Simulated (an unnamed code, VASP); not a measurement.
# AlH3 (Pnnm (measured, COD) AlH3, size series) in two plane-wave programs

One calculation is typed for both programs; each brings its own data sets. How far apart do they land? Of the first pair: The structure shown is the start of the unnamed-code relaxation below; VASP solves that cell, so the two are compared at the walk's first step.

Main program and level: unnamed code; plane waves, with VASP 6.6.1 beside it; PBEsol.

### Step 1. Starting point

The cell holds 192 atoms: 48 Al and 144 H. Cell: a = 10.918 Å, b = 14.861 Å, c = 11.677 Å, α = 90.0°, β = 90.0°, γ = 90.0°. It derives from AlH3 (Pnnm (measured, COD)), repeated 2×2×2. As first built, before any earlier steps moved the atoms or strained the cell (in the runner's words): Pnnm (measured, COD) AlH3 (cell 5.381, 7.356, 5.775, 90, 90, 90), 2 x 2 x 2 conventional cells; ideal positions.

### Step 2. The unnamed code: relaxation, PBEsol

The unnamed code runs on its default PAW (the set named soft_2) files.

The two programs are compared at the cell with which this relaxation starts, whose forces are those of its first step.

input.yaml

```yaml
crystal:
  lattice:
    - [10.91781, 0.0, 0.0]
    - [0.0, 14.86086, 0.0]
    - [0.0, 0.0, 11.67698]
  atoms:
    - { symbol: Al, position: [0.0, 0.0, 0.25] }
    - { symbol: Al, position: [0.25, 0.25, 0.0] }
    - { symbol: Al, position: [0.39468, 0.04307, 0.0] }
    - { symbol: Al, position: [0.10532, 0.45693, 0.0] }
    - { symbol: Al, position: [0.35532, 0.29307, 0.25] }
    - { symbol: Al, position: [0.14468, 0.20693, 0.25] }
    - { symbol: H, position: [0.0, 0.25, 0.25] }
    - { symbol: H, position: [0.25, 0.0, 0.0] }
    - { symbol: H, position: [0.39858, 0.04383, 0.14955] }
    - { symbol: H, position: [0.10142, 0.45617, 0.14955] }
    - { symbol: H, position: [0.35142, 0.29383, 0.10045] }
    - { symbol: H, position: [0.14858, 0.20617, 0.10045] }
    - { symbol: H, position: [0.10142, 0.45617, 0.35045] }
    - { symbol: H, position: [0.39858, 0.04383, 0.35045] }
    - { symbol: H, position: [0.14858, 0.20617, 0.39955] }
    - { symbol: H, position: [0.35142, 0.29383, 0.39955] }
    - { symbol: H, position: [0.05064, 0.07006, 0.0] }
    - { symbol: H, position: [0.44936, 0.42994, 0.0] }
    - { symbol: H, position: [0.19936, 0.32006, 0.25] }
    - { symbol: H, position: [0.30064, 0.17994, 0.25] }
    - { symbol: H, position: [0.33977, 0.1517, 0.0] }
    - { symbol: H, position: [0.16023, 0.3483, 0.0] }
    - { symbol: H, position: [0.41023, 0.4017, 0.25] }
    - { symbol: H, position: [0.08977, 0.0983, 0.25] }
    - { symbol: Al, position: [0.0, 0.0, 0.75] }
    - { symbol: Al, position: [0.25, 0.25, 0.5] }
    - { symbol: Al, position: [0.39468, 0.04307, 0.5] }
    - { symbol: Al, position: [0.10532, 0.45693, 0.5] }
    - { symbol: Al, position: [0.35532, 0.29307, 0.75] }
    - { symbol: Al, position: [0.14468, 0.20693, 0.75] }
[... 156 atom lines left out ...]
    - { symbol: H, position: [0.69936, 0.82006, 0.75] }
    - { symbol: H, position: [0.80064, 0.67994, 0.75] }
    - { symbol: H, position: [0.83977, 0.6517, 0.5] }
    - { symbol: H, position: [0.66023, 0.8483, 0.5] }
    - { symbol: H, position: [0.91023, 0.9017, 0.75] }
    - { symbol: H, position: [0.58977, 0.5983, 0.75] }
kpoints:
  mp_grid: { grid: [1, 1, 1] }
hamiltonian:
  xc: pbesol
scf:
  occupations: { method: fermi_dirac, width: 0.025 }
output:
  forces: true
  eigenvalues: true
  stress: true
relax:
  f_tol: 0.05
  max_steps: 70
```

Command:

```bash
> dft run input.yaml --threads 4 --pin off --max-ram 8192MiB --backend cpu --events-out ev --progress --plain --runs-dir out
```

Numbers of over 12 decimals in the logs are rounded to 6 here.

Output:

```text
Warning: output.stress: scf.convergence.dr2_threshold = 1e-7 eV (the SCF's general default) is looser than the 1.08e-8 eV advised for a printed stress (1e-10 eV for each atom of the cell: 192, of which 108 are counted). What an SCF threshold leaves in a stress goes as its square root, and in the free energy as the threshold itself, and one threshold admits the most on a small cell: [figures from the program's tests c [...]
Engine: dft, x86_64-unknown-linux-gnu
Pseudopotentials: kind: paw
Pseudopotential: Al, paw, valence charge 3, recommended cutoff 420 eV (normal), Al.paw
Pseudopotential: H, paw, valence charge 1, recommended cutoff 420 eV (normal), H.paw
Functional definition: PBEsol
  exchange = pbesol_x
  correlation = pbesol_c
Crystal: 192 atoms, lattice volume = 1894.567 Å³
Basis set: ecut = 420 eV, 37047 PW (Γ), exchange–correlation on 150×200×160 points (8 copies of the dense FFT grid, shifted against one another)
Bands: 336, of which v1, the nominal top of the filled ones, is band 144 counted from 1 (143 counted from 0)
Symmetry: 64 space group operations
Space group: Pnnm (ITA 58), of the structure as read, at distance tolerance 1.2e-4 Å
k-points: 1
Non-local potential: Al, projectors of the file, l = 0: 2, l = 1: 2, l = 2: 1
Non-local potential: H, projectors of the file, l = 0: 2, l = 1: 1
PAW form: soft (Blöchl's): semilocal exchange-correlation on the pseudo side does not see the compensation charge
PAW frozen core: Al, regenerated for the run's functional, and the local potential with it (the file was generated under x = pbe(κ = 0.804, μ = 0.219515), c = pbe(β = 0.066725))
PAW one-centre angular grid: Al, 110 points (default); XC on 64 Gauss nodes
PAW one-centre angular grid: H, 110 points (default); XC on 64 Gauss nodes
Initial density: superposition of atomic densities (neutral atoms: chi_scale 0, normalization atom), corrected by the library's trained network
Initial wavefunctions: pseudopotential atomic-orbital guess
Functional: x = pbesol(κ = 0.804, μ = 0.123457), c = pbesol(β = 0.046)
SCF iter   1: F=—  HF=-27427.842286 eV  |F-HF|=—  |Δ(HF+E_count)|=         —  Δρ=7.68e-3  dr2=8.81e-1  ethr=1.77e-3  ⟨swp⟩=7.0  Hψ=1684  notcnv=0  defer=74
preconditioner: auto → Resta (q_TF=auto, 1.993 Å⁻¹)  ε∞=2.8  [insulator: Δε(μ)=3.004 eV  Ē_g=10.738 eV  σ=0.025 eV  W_gap=1.00  n_scr=240 (ndim 8)  ℏωp=14.5 eV  f_vac=0.007  D(μ)=0.00/eV (n_scr^D=0)  ε∞_Penn≈2.8]
SCF iter   2: F=—  HF=-27427.599767 eV  |F-HF|=—  |Δ(HF+E_count)|=   2.43e-1  Δρ=3.33e-3  dr2=1.71e-1  ethr=3.06e-4  ⟨swp⟩=2.0  Hψ=391  notcnv=0  defer=134
SCF iter   3: F=—  HF=-27427.549778 eV  |F-HF|=—  |Δ(HF+E_count)|=   5.00e-2  Δρ=2.92e-4  dr2=1.81e-3  ethr=5.95e-5  ⟨swp⟩=2.0  Hψ=253  notcnv=0  defer=188
SCF iter   4: F=—  HF=-27427.547662 eV  |F-HF|=—  |Δ(HF+E_count)|=   2.12e-3  Δρ=6.63e-5  dr2=9.04e-5  ethr=6.28e-7  ⟨swp⟩=2.0  Hψ=275  notcnv=0  defer=188
iter 5 did not close the SCF: its close was put off for the readings that it lacked (scf_convergence_deferred on its scf_iter line)
SCF iter   5: F=-27427.547761 eV  HF=-27427.547751 eV  |F-HF|=9.76e-6  |Δ(HF+E_count)|=   8.90e-5  Δρ=1.34e-5  dr2=4.43e-6  ethr=3.14e-8  ⟨swp⟩=2.0  Hψ=292  notcnv=0  defer=188
SCF iter   6: F=-27427.547762 eV  HF=-27427.547762 eV  |F-HF|=1.69e-7  |Δ(HF+E_count)|=   1.11e-5  Δρ=2.60e-6  dr2=1.34e-7  ethr=1.54e-9  ⟨swp⟩=16.0  Hψ=3165  notcnv=0
SCF 1 converged in 6 iterations: F = -27427.547762 eV  dr2 = 1.34e-7
  greatest PAW one-centre occupation: 0.394 electrons in one spin orbital (limit 2), on the Al atom at site 173 (counted from 0), in its partial waves of l = 0
relax step   1: F+E_penalty+E_count = -27427.54776213 eV  Δ(F+E_penalty+E_count) = +0.000e0 eV  max|allowed force component| = 9.817e-2 eV/Å  Δτ_max = 0.0000 Å  (6 SCF iters, dr2 threshold 6.25e-5 eV, accepted)
Initial density: handed on by an earlier stage of this run
Initial wavefunctions: those handed on with the density
iter 1 solved again at ethr=2.79e-5 eV; its pass at ethr=3.10e-3 eV (dr2=8.02e-2 eV) is discarded
[...]
- { symbol: H, position: [0.100034, 0.956998, 0.851164] }
    - { symbol: H, position: [0.399966, 0.543002, 0.851164] }
    - { symbol: H, position: [0.149966, 0.706998, 0.898836] }
    - { symbol: H, position: [0.350034, 0.793002, 0.898836] }
    - { symbol: H, position: [0.049789, 0.569202, 0.500000] }
    - { symbol: H, position: [0.450211, 0.930798, 0.500000] }
    - { symbol: H, position: [0.200211, 0.819202, 0.750000] }
    - { symbol: H, position: [0.299789, 0.680798, 0.750000] }
    - { symbol: H, position: [0.338557, 0.651090, 0.500000] }
    - { symbol: H, position: [0.161443, 0.848910, 0.500000] }
    - { symbol: H, position: [0.411443, 0.901090, 0.750000] }
    - { symbol: H, position: [0.088557, 0.598910, 0.750000] }
    - { symbol: Al, position: [0.5, 0, 0.250000] }
    - { symbol: Al, position: [0.750000, 0.250000, 0] }
    - { symbol: Al, position: [0.894647, 0.042849, 0] }
    - { symbol: Al, position: [0.605353, 0.457151, 0] }
    - { symbol: Al, position: [0.855353, 0.292849, 0.250000] }
    - { symbol: Al, position: [0.644647, 0.207151, 0.250000] }
    - { symbol: H, position: [0.5, 0.250000, 0.250000] }
    - { symbol: H, position: [0.750000, 0, 0] }
    - { symbol: H, position: [0.899966, 0.043002, 0.148836] }
    - { symbol: H, position: [0.600034, 0.456998, 0.148836] }
    - { symbol: H, position: [0.850034, 0.293002, 0.101164] }
    - { symbol: H, position: [0.649966, 0.206998, 0.101164] }
    - { symbol: H, position: [0.600034, 0.456998, 0.351164] }
    - { symbol: H, position: [0.899966, 0.043002, 0.351164] }
    - { symbol: H, position: [0.649966, 0.206998, 0.398836] }
    - { symbol: H, position: [0.850034, 0.293002, 0.398836] }
    - { symbol: H, position: [0.549789, 0.069202, 0] }
    - { symbol: H, position: [0.950211, 0.430798, 0] }
[...]
- { symbol: Al, position: [0.5, 0, 0.750000] }
    - { symbol: Al, position: [0.750000, 0.250000, 0.500000] }
    - { symbol: Al, position: [0.894647, 0.042849, 0.500000] }
    - { symbol: Al, position: [0.605353, 0.457151, 0.500000] }
    - { symbol: Al, position: [0.855353, 0.292849, 0.750000] }
    - { symbol: Al, position: [0.644647, 0.207151, 0.750000] }
[...]
- { symbol: Al, position: [0.5, 0.500000, 0.250000] }
    - { symbol: Al, position: [0.750000, 0.750000, 0] }
    - { symbol: Al, position: [0.894647, 0.542849, 0] }
    - { symbol: Al, position: [0.605353, 0.957151, 0] }
    - { symbol: Al, position: [0.855353, 0.792849, 0.250000] }
    - { symbol: Al, position: [0.644647, 0.707151, 0.250000] }
[...]
- { symbol: Al, position: [0.5, 0.500000, 0.750000] }
    - { symbol: Al, position: [0.750000, 0.750000, 0.500000] }
    - { symbol: Al, position: [0.894647, 0.542849, 0.500000] }
    - { symbol: Al, position: [0.605353, 0.957151, 0.500000] }
    - { symbol: Al, position: [0.855353, 0.792849, 0.750000] }
    - { symbol: Al, position: [0.644647, 0.707151, 0.750000] }
[...]
- { symbol: H, position: [0.549789, 0.569202, 0.500000] }
    - { symbol: H, position: [0.950211, 0.930798, 0.500000] }
    - { symbol: H, position: [0.700211, 0.819202, 0.750000] }
    - { symbol: H, position: [0.799789, 0.680798, 0.750000] }
    - { symbol: H, position: [0.838557, 0.651090, 0.500000] }
    - { symbol: H, position: [0.661443, 0.848910, 0.500000] }
    - { symbol: H, position: [0.911443, 0.901090, 0.750000] }
    - { symbol: H, position: [0.588557, 0.598910, 0.750000] }
```

Run time: 12 s. Hardware: 4 threads of AMD EPYC 9R45 (Zen 5), shared host; peak memory 2 GiB.

In the SCF lines HF is the Harris–Foulkes energy and dr2 the Hartree energy of the density residual, in eV; the loop may stop once dr2 is under the threshold and the program's other checks hold. Hψ counts applications of the Hamiltonian.

### Step 3. VASP: single point, PBEsol, start cell, pair 1

The same cell, functional, mesh and smearing now go to VASP, with its own data sets.

Lines of VASP's logs that name or quote its potential files are left out.

INCAR

```
SYSTEM = AlH3
PREC = Accurate
ENCUT = 400
EDIFF = 1E-06
NELM = 120
ISMEAR = -1
SIGMA = 0.025
LREAL = Auto
ALGO = Normal
GGA = PS
NBANDS = 278
LORBIT = 11
LWAVE = .FALSE.
LCHARG = .FALSE.
ISIF = 2
LASPH = .TRUE.
GGA_COMPAT = .FALSE.
EFERMI = MIDGAP
```

POSCAR

```
AlH3
1.0
   10.9178100000      0.0000000000      0.0000000000
    0.0000000000     14.8608600000      0.0000000000
    0.0000000000      0.0000000000     11.6769800000
Al H
48 144
Direct
    0.0000000000      0.0000000000      0.2499961463
    0.2500043507      0.2499989906      0.0000000000
    0.3946762217      0.0430728773      0.0000000000
    0.1053233203      0.4569318330      0.0000000000
    0.3553185117      0.2930718680      0.2499961463
    0.1446810304      0.2069328424      0.2499961463
    0.0000000000      0.0000000000      0.7499970026
    0.2500043507      0.2499989906      0.5000008564
    0.3946762217      0.0430728773      0.5000008564
    0.1053233203      0.4569318330      0.5000008564
    0.3553185117      0.2930718680      0.7499970026
    0.1446810304      0.2069328424      0.7499970026
    0.0000000000      0.4999979813      0.2499961463
    0.2500043507      0.7499969719      0.0000000000
    0.3946762217      0.5430708586      0.0000000000
    0.1053233203      0.9569298143      0.0000000000
    0.3553185117      0.7930698493      0.2499961463
    0.1446810304      0.7069308237      0.2499961463
    0.0000000000      0.4999979813      0.7499970026
    0.2500043507      0.7499969719      0.5000008564
    0.3946762217      0.5430708586      0.5000008564
    0.1053233203      0.9569298143      0.5000008564
    0.3553185117      0.7930698493      0.7499970026
    0.1446810304      0.7069308237      0.7499970026
    0.4999995420      0.0000000000      0.2499961463
    0.7500038927      0.2499989906      0.0000000000
    0.8946757637      0.0430728773      0.0000000000
    0.6053228624      0.4569318330      0.0000000000
    0.8553180537      0.2930718680      0.2499961463
    0.6446805724      0.2069328424      0.2499961463
[... 156 atom lines left out ...]
    0.6993618684      0.8200602119      0.7499970026
    0.8006367577      0.6799404611      0.7499970026
    0.8397654841      0.6516984885      0.5000008564
    0.6602331420      0.8483021844      0.5000008564
    0.9102283333      0.9016974791      0.7499970026
    0.5897702928      0.5983031938      0.7499970026
```

KPOINTS

```
Automatic mesh
0
Gamma
1 1 1
0 0 0
```

Potentials, in the order of the species: Al and H (PBE family, release 64).

Command:

```bash
> export OMP_NUM_THREADS=3
> mpirun -np 1 vasp_gam
```

Output:

```text
[banner, memory and clock lines left out]
running    1 mpi-ranks, on    1 nodes
[...]
Offloading initialized ...    1 GPUs detected
[...]
|                                                                             |
|               ----> ADVICE to this user running VASP <----                  |
|                                                                             |
|     You enforced a specific xc type in the INCAR file but a different       |
|     [... a line on the potential file left out ...]
|     I HOPE YOU KNOW WHAT YOU ARE DOING!                                     |
|                                                                             |

 LDA part: xc-table for (Slater+PW92), standard interpolation
 POSCAR, INCAR and KPOINTS ok, starting setup
[...]
entering main loop
       N       E                     dE             d eps       ncg     rms          rms(c)
DAV:   1     0.850632358313E+03    0.85063E+03   -0.97525E+04   556   0.719E+02
DAV:   2    -0.502669018153E+03   -0.13533E+04   -0.11705E+04   848   0.150E+02
DAV:   3    -0.694995953585E+03   -0.19233E+03   -0.18803E+03   664   0.508E+01
DAV:   4    -0.700357955542E+03   -0.53620E+01   -0.53527E+01   680   0.921E+00
[...]
DAV:  13    -0.666751244050E+03   -0.16144E-04   -0.41038E-05   680   0.105E-02    0.826E-03
DAV:  14    -0.666751248834E+03   -0.47847E-05   -0.11545E-05   600   0.504E-03    0.289E-03
DAV:  15    -0.666751249115E+03   -0.28076E-06   -0.14731E-06   560   0.188E-03
   1 F= -.66675125E+03 E0= -.66675125E+03  d E =0.000000E+00
```

Parts of OUTCAR (step 3):

```text
  FREE ENERGIE OF THE ION-ELECTRON SYSTEM (eV)
  ---------------------------------------------------
  free  energy   TOTEN  =      -666.7512491152 eV

  energy  without entropy=     -666.7512491152  energy(sigma->0) =     -666.75124912
```

The run ends at a pressure of -2.34 GPa, with forces up to 0.10 eV/Å.

### Step 4. Side by side

Known differences besides the potentials themselves: the cutoff is 420 eV in the unnamed code and 400 eV in VASP (PREC = Accurate, projectors in real space); the unnamed code makes its cores anew for this functional, VASP keeps those of its PBE data sets. Total energies have different zeros and are not compared.

Forces on 7 of the 192 atoms, those with the largest forces and the largest differences (eV/Å; atoms numbered as in POSCAR):

| atom | unnamed code x, y, z | VASP x, y, z |
| --- | --- | --- |
| H59 | -0.061, -0.098, 0.000 | -0.055, -0.089, 0.000 |
| H60 | 0.061, 0.098, 0.000 | 0.055, 0.089, 0.000 |
| H61 | 0.061, -0.098, 0.000 | 0.054, -0.089, 0.000 |
| H62 | -0.061, 0.098, 0.000 | -0.054, 0.089, 0.000 |
| H114 | 0.061, 0.098, 0.000 | 0.055, 0.089, 0.000 |
| H115 | 0.061, -0.098, 0.000 | 0.054, -0.089, 0.000 |
| H116 | -0.061, 0.098, 0.000 | -0.054, 0.089, 0.000 |

The forces differ by 3.4 meV/Å r.m.s., which is 8.5 % of the r.m.s. force of 0.040 eV/Å (both taken over all components).

### Step 5. The unnamed code: relaxation, PBEsol

This run makes the geometry at which the two programs are then compared.

The structure compared here is the end of the unnamed-code relaxation.

This is the run of step 2 again, met here at its other cell.

### Step 6. VASP: single point, PBEsol, relaxed atoms in a fixed cell, pair 2

The same cell, functional, mesh and smearing now go to VASP, with its own data sets.

Edit INCAR of step 3 so:

```diff
@@ -2,3 +2,3 @@
 PREC = Accurate
-ENCUT = 400
+ENCUT = 500
 EDIFF = 1E-06
```

POSCAR

```
AlH3
1.0
   10.9178100000      0.0000000000      0.0000000000
    0.0000000000     14.8608600000      0.0000000000
    0.0000000000      0.0000000000     11.6769800000
Al H
48 144
Direct
    0.0000000000      0.0000000000      0.2500000000
    0.2500000000      0.2500000000      0.0000000000
    0.3946500000      0.0428500000      0.0000000000
    0.1053500000      0.4571500000      0.0000000000
    0.3553500000      0.2928500000      0.2500000000
    0.1446500000      0.2071500000      0.2500000000
    0.0000000000      0.0000000000      0.7500000000
    0.2500000000      0.2500000000      0.5000000000
    0.3946500000      0.0428500000      0.5000000000
    0.1053500000      0.4571500000      0.5000000000
    0.3553500000      0.2928500000      0.7500000000
    0.1446500000      0.2071500000      0.7500000000
    0.0000000000      0.5000000000      0.2500000000
    0.2500000000      0.7500000000      0.0000000000
    0.3946500000      0.5428500000      0.0000000000
    0.1053500000      0.9571500000      0.0000000000
    0.3553500000      0.7928500000      0.2500000000
    0.1446500000      0.7071500000      0.2500000000
    0.0000000000      0.5000000000      0.7500000000
    0.2500000000      0.7500000000      0.5000000000
    0.3946500000      0.5428500000      0.5000000000
    0.1053500000      0.9571500000      0.5000000000
    0.3553500000      0.7928500000      0.7500000000
    0.1446500000      0.7071500000      0.7500000000
    0.5000000000      0.0000000000      0.2500000000
    0.7500000000      0.2500000000      0.0000000000
    0.8946500000      0.0428500000      0.0000000000
    0.6053500000      0.4571500000      0.0000000000
    0.8553500000      0.2928500000      0.2500000000
    0.6446500000      0.2071500000      0.2500000000
[... 156 atom lines left out ...]
    0.7002100000      0.8192000000      0.7500000000
    0.7997900000      0.6808000000      0.7500000000
    0.8385600000      0.6510900000      0.5000000000
    0.6614400000      0.8489100000      0.5000000000
    0.9114400000      0.9010900000      0.7500000000
    0.5885600000      0.5989100000      0.7500000000
```

KPOINTS is that of step 3.

Output:

```text
[banner, memory and clock lines left out]
running    1 mpi-ranks, on    1 nodes
[...]
Offloading initialized ...    1 GPUs detected
[...]
[... a notice as in an earlier step ...]

 LDA part: xc-table for (Slater+PW92), standard interpolation
 POSCAR, INCAR and KPOINTS ok, starting setup
[...]
entering main loop
       N       E                     dE             d eps       ncg     rms          rms(c)
DAV:   1     0.958135365760E+03    0.95814E+03   -0.11133E+05   556   0.857E+02
DAV:   2    -0.484299395403E+03   -0.14424E+04   -0.12466E+04   848   0.162E+02
DAV:   3    -0.695664977063E+03   -0.21137E+03   -0.20660E+03   680   0.547E+01
DAV:   4    -0.701913967138E+03   -0.62490E+01   -0.62380E+01   680   0.101E+01
[...]
DAV:  13    -0.667224998768E+03   -0.14949E-04   -0.52664E-05   688   0.122E-02    0.939E-03
DAV:  14    -0.667225005374E+03   -0.66058E-05   -0.15765E-05   600   0.596E-03    0.337E-03
DAV:  15    -0.667225005615E+03   -0.24073E-06   -0.21049E-06   600   0.223E-03
   1 F= -.66722501E+03 E0= -.66722501E+03  d E =0.000000E+00
```

Hardware: 1 × NVIDIA H100 80GB HBM3 (shared with other runs) with 1 MPI rank × 3 threads of AMD EPYC 7R13 (Zen 3), shared host.

Parts of OUTCAR (step 6):

```text
  FREE ENERGIE OF THE ION-ELECTRON SYSTEM (eV)
  ---------------------------------------------------
  free  energy   TOTEN  =      -667.2250056148 eV

  energy  without entropy=     -667.2250056148  energy(sigma->0) =     -667.22500561
```

The run ends at a pressure of -1.37 GPa, with forces up to 0.031 eV/Å.

### Step 7. Comparison

What differs besides the data sets and the points named for the pairs above, as far as they apply: the cutoff is 420 eV in the unnamed code and 500 eV in VASP (PREC = Accurate, projectors in real space). Total energies have different zeros and are not compared.

The two programs side by side:

| quantity | unnamed code | VASP | difference |
| --- | --- | --- | --- |
| pressure (GPa) | -1.22 | -1.37 | +0.16 |
| gap on the k mesh (eV) | 3.089 | 3.092 | -0.003 |

The largest component of a force difference here is 4 meV/Å. A gap on the mesh is an upper bound, since the band edges may lie between its points.

### Step 8. Outcome

| Item | Value |
| --- | --- |
| r.m.s. force difference (single point, PBEsol, start cell, pair 1) | 3.4 meV/Å |
| difference in gap on the k mesh (single point, PBEsol, relaxed atoms in a fixed cell, pair 2) | -0.0029 eV |

The r.m.s. force difference is 3.4 meV/Å (single point, PBEsol, start cell, pair 1), within the 12 meV/Å picked in this series as the mark of a large difference. How closely two codes agree says nothing of how well the functional describes the real material.

[Lines on the potential files, build, host, timing and source positions are cut from VASP's logs without a mark.]

[Logs are printed without paths, hosts, clocks, repeated set-up lines and the standing remarks that a program may print on its own settings, such as how far it seeks lower states.]

[Hosts, paths, dates, database ids (printed as entryN), source tags and the programs' standing remarks are cut or masked in the printed files.]

[VASP runs that did not converge can be left out without a line of their own.]
